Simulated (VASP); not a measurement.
# TaS2: does spin-orbit coupling change the cell?

Does spin-orbit coupling change the relaxed cell of TaS2? The starting structure is a cell with measured lattice constants from the literature and the atomic positions of a computed structure of the Materials Project. The first relaxation on each setting starts from this cell expanded by 3 % in volume.

Main program and level: VASP 6.6.1; Kohn-Sham DFT with plane waves and PAW; PBEsol and PBEsol + spin-orbit coupling.

## 1. The structure

Symmetry: P-3m1, No. 164, trigonal system. The conventional cell has a = 3.366 Å, b = 3.366 Å, c = 5.897 Å, α = 90.00°, β = 90.00°, γ = 120.00°. Ta has 6 S at 2.42 Å nearest. Nearest to S lie 3 Ta at 2.42 Å. Farther neighbours and most contacts between anions are not listed.

## 2. Relaxation without spin-orbit coupling

This run starts from the cell of an earlier relaxation, which isn't shown; the restart sets up the plane waves anew.

File INCAR:

```
SYSTEM = TaS2
PREC = Accurate
ENCUT = 450
EDIFF = 1E-06
NELM = 100
ISMEAR = 1
SIGMA = 0.15
LREAL = .FALSE.
ALGO = Normal
GGA = PS
NBANDS = 17
LASPH = .TRUE.
LORBIT = 11
LWAVE = .FALSE.
LCHARG = .FALSE.
KPAR = 4
IBRION = 2
NSW = 50
ISIF = 3
EDIFFG = -0.006
```

File POSCAR:

```
TaS2
1.0
    3.3214690332      0.0000000000      0.0000000000
   -1.6607345167      2.8764765607      0.0000000000
    0.0000000000      0.0000000000      5.9715709518
Ta S
1 2
Direct
    0.0000000000      0.0000000000      0.0000000000
    0.3333333333      0.6666666667      0.2578121332
    0.6666666667      0.3333333333      0.7421878668
```

File KPOINTS:

```
Automatic mesh
0
Gamma
10 10 6
0 0 0
```

The projector-augmented-wave data sets are Ta_pv and S (PBE family, release 64).

Launch:

```
$ mpirun -np 4 vasp_std
```

The program printed:

```text
[banner, memory and clock lines left out]
running    4 mpi-ranks, on    1 nodes
 distrk:  each k-point on    1 cores,    4 groups
 distr:  one band on    1 cores,    1 groups

 POSCAR found type information on POSCAR TaS
 POSCAR found :  2 types and       3 ions
|                                                                             |
|               ----> ADVICE to this user running VASP <----                  |
|                                                                             |
|     You enforced a specific xc type in the INCAR file but a different       |
|     [... a line on the potential file left out ...]
|     I HOPE YOU KNOW WHAT YOU ARE DOING!                                     |
|                                                                             |

 LDA part: xc-table for (Slater+PW92), standard interpolation
 POSCAR, INCAR and KPOINTS ok, starting setup
 FFT: planning ... GRIDC
 FFT: planning ... GRID_SOFT
 FFT: planning ... GRID
 WAVECAR not read
 entering main loop
       N       E                     dE             d eps       ncg     rms          rms(c)
DAV:   1     0.134301283927E+03    0.13430E+03   -0.10771E+04  2464   0.109E+03
DAV:   2    -0.203745056905E+02   -0.15468E+03   -0.15219E+03  3186   0.280E+02
DAV:   3    -0.259664792363E+02   -0.55920E+01   -0.55381E+01  3256   0.522E+01
DAV:   4    -0.260265054766E+02   -0.60026E-01   -0.59988E-01  3278   0.588E+00
DAV:   5    -0.260275200541E+02   -0.10146E-02   -0.10144E-02  3382   0.740E-01    0.200E+01
DAV:   6    -0.247200775404E+02    0.13074E+01   -0.56443E+00  2898   0.148E+01    0.103E+01
DAV:   7    -0.245955996884E+02    0.12448E+00   -0.78297E-01  2817   0.507E+00    0.421E+00
DAV:   8    -0.245784593616E+02    0.17140E-01   -0.15127E-01  3287   0.249E+00    0.978E-01
DAV:   9    -0.245758319440E+02    0.26274E-02   -0.69489E-03  3092   0.616E-01    0.448E-01
DAV:  10    -0.245754981731E+02    0.33377E-03   -0.34079E-03  2908   0.370E-01    0.855E-02
DAV:  11    -0.245755108900E+02   -0.12717E-04   -0.29589E-04  2865   0.105E-01    0.352E-02
DAV:  12    -0.245755234338E+02   -0.12544E-04   -0.37736E-05  3097   0.459E-02    0.134E-02
DAV:  13    -0.245755225822E+02    0.85158E-06   -0.13135E-05  3065   0.241E-02    0.406E-03
DAV:  14    -0.245755226816E+02   -0.99403E-07   -0.94211E-07  1591   0.707E-03
   1 F= -.24575523E+02 E0= -.24576036E+02  d E =-.245755E+02
 curvature:   0.00 expect dE= 0.000E+00 dE for cont linesearch  0.000E+00
 trial: gam= 0.00000 g(F)=  0.121E-05 g(S)=  0.110E-04 ort = 0.000E+00 (trialstep = 0.100E+01)
 search vector abs. value=  0.122E-04
 reached required accuracy - stopping structural energy minimisation
```

Wall time 6.2 s (4 MPI ranks of Intel Xeon 6975P-C (Granite Rapids), shared host); peak memory 0.74 GiB.

The logs omit lines about the potential files and the build; timing stands in the text.

From OUTCAR (step 2):

```text
ion  position               nearest neighbor table
   1  0.000  0.000  0.000-   2 2.46   3 2.46   3 2.46   2 2.46   3 2.46   2 2.46
   2  0.333  0.667  0.258-   1 2.46   1 2.46   1 2.46
   3  0.667  0.333  0.742-   1 2.46   1 2.46   1 2.46

  LATTYP: Found a hexagonal cell.
 ALAT       =     3.3214690332
 C/A-ratio  =     1.7978704278

 Subroutine GETGRP returns: Found 12 space group operations
 (whereof 12 operations were pure point group operations)

The static configuration has the point symmetry D_3d.

 Found     72 irreducible k-points:

   k-points           NKPTS =     72   k-points in BZ     NKDIM =     72   number of bands    NBANDS=     17

   dimension x,y,z NGX =    24 NGY =   24 NGZ =   42
   dimension x,y,z NGXF=    48 NGYF=   48 NGZF=   84

   ENCUT  =  450.0 eV  33.07 Ry    5.75 a.u.   5.75  5.75 10.33*2*pi/ulx,y,z

   NELECT =      23.0000    total number of electrons

 k-points in reciprocal lattice and weights: Automatic mesh
   0.00000000  0.00000000  0.00000000       0.002
   0.10000000  0.00000000  0.00000000       0.010
   0.20000000  0.00000000  0.00000000       0.010
   0.30000000  0.00000000  0.00000000       0.010
   0.40000000  0.00000000  0.00000000       0.010
   0.50000000  0.00000000  0.00000000       0.005
   0.10000000  0.10000000  0.00000000       0.010
   0.20000000  0.10000000  0.00000000       0.020
   0.30000000  0.10000000  0.00000000       0.020
[...]
0.40000000  0.20000000  0.50000000       0.010
   0.30000000  0.30000000  0.50000000       0.010

 average (electrostatic) potential at core
       1 -37.7825       2 -86.3520       3 -86.3520

 E-fermi :   5.4671

 k-point     1 :       0.0000    0.0000    0.0000
  band No.  band energies     occupation
    ...
      8       1.7301      2.00000
      9       4.1713      2.00000
     10       4.9818      2.00005
     11       4.9818      2.00005
     12       5.4457      1.23896
     13       5.6998     -0.05065
     14       5.6998     -0.05065
     15       9.3954      0.00000
     16       9.3954      0.00000
     17      10.8732      0.00000

 k-point     2 :       0.1000    0.0000    0.0000
  band No.  band energies     occupation
    ...
      8       1.8081      2.00000
      9       3.8312      2.00000
     10       4.2783      2.00000
     11       4.3933      2.00000
     12       5.4356      1.34711
     13       6.1180     -0.00000
     14       6.2926     -0.00000
     15       9.1487      0.00000
     16       9.4083      0.00000
     17      11.4965      0.00000

 k-point     3 :       0.2000    0.0000    0.0000
  band No.  band energies     occupation
    ...
      8       1.9514      2.00000
      9       2.1375      2.00000
     10       3.7640      2.00000
     11       4.0335      2.00000
     12       5.1443      2.00949
     13       6.6199     -0.00000
     14       6.9384     -0.00000
     15       9.4149      0.00000
     16       9.6112      0.00000
     17      12.6196      0.00000

  Total       -0.0153751     -0.0153751      0.0145489      0.0000000      0.0000000      0.0000000
  in kB       -0.4317670     -0.4317670      0.4085657      0.0000000      0.0000000      0.0000000
  external PRESSURE =      -0.1516561 kB  Pullay stress =       0.0000000 kB

  energy-cutoff  :      450.00
  volume of cell :       57.05
      direct lattice vectors                 reciprocal lattice vectors
     3.321469033  0.000000000  0.000000000     0.301071601  0.173823770  0.000000000
    -1.660734517  2.876476561  0.000000000     0.000000000  0.347647540  0.000000000
     0.000000000  0.000000000  5.971570952     0.000000000  0.000000000  0.167460122

 POSITION                                       TOTAL-FORCE (eV/Angst)
 -----------------------------------------------------------------------------------
      0.00000      0.00000      0.00000         0.000000      0.000000      0.000000
     -0.00000      1.91765      1.53954        -0.000000      0.000000      0.003541
      1.66073      0.95883      4.43203         0.000000     -0.000000     -0.003541
 -----------------------------------------------------------------------------------
    total drift:                                0.000000     -0.000000      0.000000

  FREE ENERGIE OF THE ION-ELECTRON SYSTEM (eV)
  ---------------------------------------------------
  free  energy   TOTEN  =       -24.5755226816 eV

  energy  without entropy=      -24.5770614159  energy(sigma->0) =      -24.57603559

 reached required accuracy - stopping structural energy minimisation

 total charge
# of ion       s       p       d       tot
------------------------------------------
    1        0.308   6.224   2.308   8.840
    2        1.350   2.358   0.000   3.708
    3        1.350   2.358   0.000   3.708
--------------------------------------------------
tot          3.008  10.941   2.308  16.257

[... 3 further parts left out ...]
```

CONTCAR:

```
TaS2
   1.00000000000000
     3.3214690332000001    0.0000000000000000    0.0000000000000000
    -1.6607345167000001    2.8764765607000000    0.0000000000000000
     0.0000000000000000    0.0000000000000000    5.9715709518000004
  Ta              S
     1     2
Direct
     0.0000000000000000    0.0000000000000000    0.0000000000000000
     0.3333333332999970    0.6666666667000030    0.2578121331999981
     0.6666666667000030    0.3333333332999970    0.7421878668000019
```

This run has no spin polarisation. Its electron count is odd, so without a moment it is a metal by construction. The PAW data sets were made with PBE, which is usual practice but a small mismatch for other functionals. The run keeps the 12 symmetry operations of its start, so it cannot find a distortion of lower symmetry.

Without spin-orbit coupling the relaxed cell holds 19.018 Å³ an atom, with a = 3.321 Å and c = 5.972 Å.

## 3. Relaxation with spin-orbit coupling

Against step 2 the input has LNONCOLLINEAR = .TRUE., MAGMOM = 0 0 0 0 0 0 0 0 0, GGA_COMPAT = .FALSE. and LSORBIT = .TRUE. (also changed: NBANDS and LMAXMIX). This run starts from the cell of an earlier relaxation, which isn't shown; the restart sets up the plane waves anew.

Changes to INCAR since step 2:

```diff
@@ -10,4 +10,9 @@
 GGA = PS
-NBANDS = 17
+LNONCOLLINEAR = .TRUE.
+MAGMOM = 0 0 0 0 0 0 0 0 0
+NBANDS = 34
+GGA_COMPAT = .FALSE.
 LASPH = .TRUE.
+LSORBIT = .TRUE.
+LMAXMIX = 4
 LORBIT = 11
```

File POSCAR:

```
TaS2
1.0
    3.3206448507      0.0000000000      0.0000000000
   -1.6603224254      2.8757627977      0.0000000000
    0.0000000000      0.0000000000      5.9546036153
Ta S
1 2
Direct
    0.0000000000      0.0000000000      0.0000000000
    0.3333333333      0.6666666667      0.2588210462
    0.6666666667      0.3333333333      0.7411789538
```

KPOINTS is that of step 2.

Launch:

```
$ mpirun -np 4 vasp_ncl
```

The program printed:

```text
[banner, memory and clock lines left out]
running    4 mpi-ranks, on    1 nodes
[...]
[... a notice as in an earlier step ...]

 LDA part: xc-table for (Slater+PW92), standard interpolation
 POSCAR, INCAR and KPOINTS ok, starting setup
[...]
entering main loop
       N       E                     dE             d eps       ncg     rms          rms(c)
DAV:   1     0.159525568986E+03    0.15953E+03   -0.10557E+04  4984   0.113E+03
DAV:   2    -0.172606823439E+02   -0.17679E+03   -0.16915E+03  6072   0.307E+02
DAV:   3    -0.265240761852E+02   -0.92634E+01   -0.90608E+01  6188   0.667E+01
DAV:   4    -0.267057157792E+02   -0.18164E+00   -0.18090E+00  6106   0.100E+01
[...]
DAV:  12    -0.252497398181E+02   -0.17347E-05   -0.13910E-05  5760   0.243E-02    0.263E-02
DAV:  13    -0.252497501328E+02   -0.10315E-04   -0.10130E-05  5236   0.263E-02    0.610E-03
DAV:  14    -0.252497499280E+02    0.20475E-06   -0.39292E-07  3964   0.613E-03
   1 F= -.25249750E+02 E0= -.25250248E+02  d E =-.252497E+02  mag=     0.0000    -0.0000     0.0000
[...]
reached required accuracy - stopping structural energy minimisation
```

The job ended after 25 s (4 MPI ranks; peak memory 1.4 GiB; 95 s of CPU time).

OUTCAR, selected parts (step 3):

```text
  Total        0.0064298      0.0064298      0.0145201     -0.0000000      0.0000000      0.0000000
  in kB        0.1811663      0.1811663      0.4091201     -0.0000000      0.0000000      0.0000000
  external PRESSURE =       0.2571509 kB  Pullay stress =       0.0000000 kB

 POSITION                                       TOTAL-FORCE (eV/Angst)
 -----------------------------------------------------------------------------------
      0.00000      0.00000      0.00000        -0.000000      0.000000      0.000000
     -0.00000      1.91718      1.54118         0.000000      0.000000     -0.004435
      1.66032      0.95859      4.41343        -0.000000      0.000000      0.004435
 -----------------------------------------------------------------------------------
    total drift:                                0.000000     -0.000000     -0.000000

  FREE ENERGIE OF THE ION-ELECTRON SYSTEM (eV)
  ---------------------------------------------------
  free  energy   TOTEN  =       -25.2497499280 eV

  energy  without entropy=      -25.2512452658  energy(sigma->0) =      -25.25024837

 magnetization (x)
# of ion       s       p       d       tot
------------------------------------------
    1        0.000   0.000   0.000   0.000
    2        0.000   0.000   0.000   0.000
    3        0.000   0.000   0.000   0.000
--------------------------------------------------
tot          0.000   0.000   0.000   0.000

 magnetization (y)
# of ion       s       p       d       tot
------------------------------------------
    1        0.000  -0.000   0.000  -0.000
    2        0.000   0.000   0.000   0.000
    3        0.000   0.000   0.000   0.000
--------------------------------------------------
tot          0.000   0.000   0.000   0.000

 magnetization (z)
# of ion       s       p       d       tot
------------------------------------------
    1        0.000  -0.000   0.000   0.000
    2        0.000   0.000   0.000   0.000
    3        0.000   0.000   0.000   0.000
--------------------------------------------------
tot          0.000  -0.000   0.000   0.000

[... 1 part as in an earlier step ...]

[... 3 further parts left out ...]
[key lines of the parts left out:]
E-fermi :   5.4853
```

With spin-orbit coupling the relaxed cell holds 18.954 Å³ an atom, with a = 3.321 Å and c = 5.955 Å.

## 4. The runs compared

| run | volume (Å³/atom) | a (Å) | c (Å) | pressure left (GPa) | core minutes |
| --- | --- | --- | --- | --- | --- |
| without spin-orbit coupling | 19.018 | 3.3215 | 5.9716 | -0.015 | 5.21 |
| with spin-orbit coupling | 18.954 | 3.3206 | 5.9546 | 0.026 | 20.1 |

Core minutes are wall time times ranks, summed over the relaxations behind a row (those for a bulk modulus apart), on shared hosts.

## 5. Results

| Quantity | Value |
| --- | --- |
| volume without spin-orbit coupling | 19.018 Å³/atom |
| volume with spin-orbit coupling | 18.954 Å³/atom |

What this shows: The run with spin-orbit coupling gives a volume -0.33 % from the one without (a -0.02 % and c -0.28 %). The relaxations stop with -0.015 and 0.026 GPa left; at a bulk modulus of 50 GPa, to name a scale, that difference alone shifts the volume by 0.08 %. The k mesh isn't tested here. The bonds form layers, and no dispersion term is on, so the spacing between them is unreliable in both runs. GGA_COMPAT also differs between the two. Further runs on this material are not shown.

[Lines on the potential files, build, host, timing and source positions are cut from VASP's logs without a mark.]

[Logs are printed without paths, hosts, clocks, repeated set-up lines and the standing remarks that a program may print on its own settings, such as how far it seeks lower states.]

[Hosts, paths, dates, database ids (printed as entryN), source tags and the programs' standing remarks are cut or masked in the printed files.]
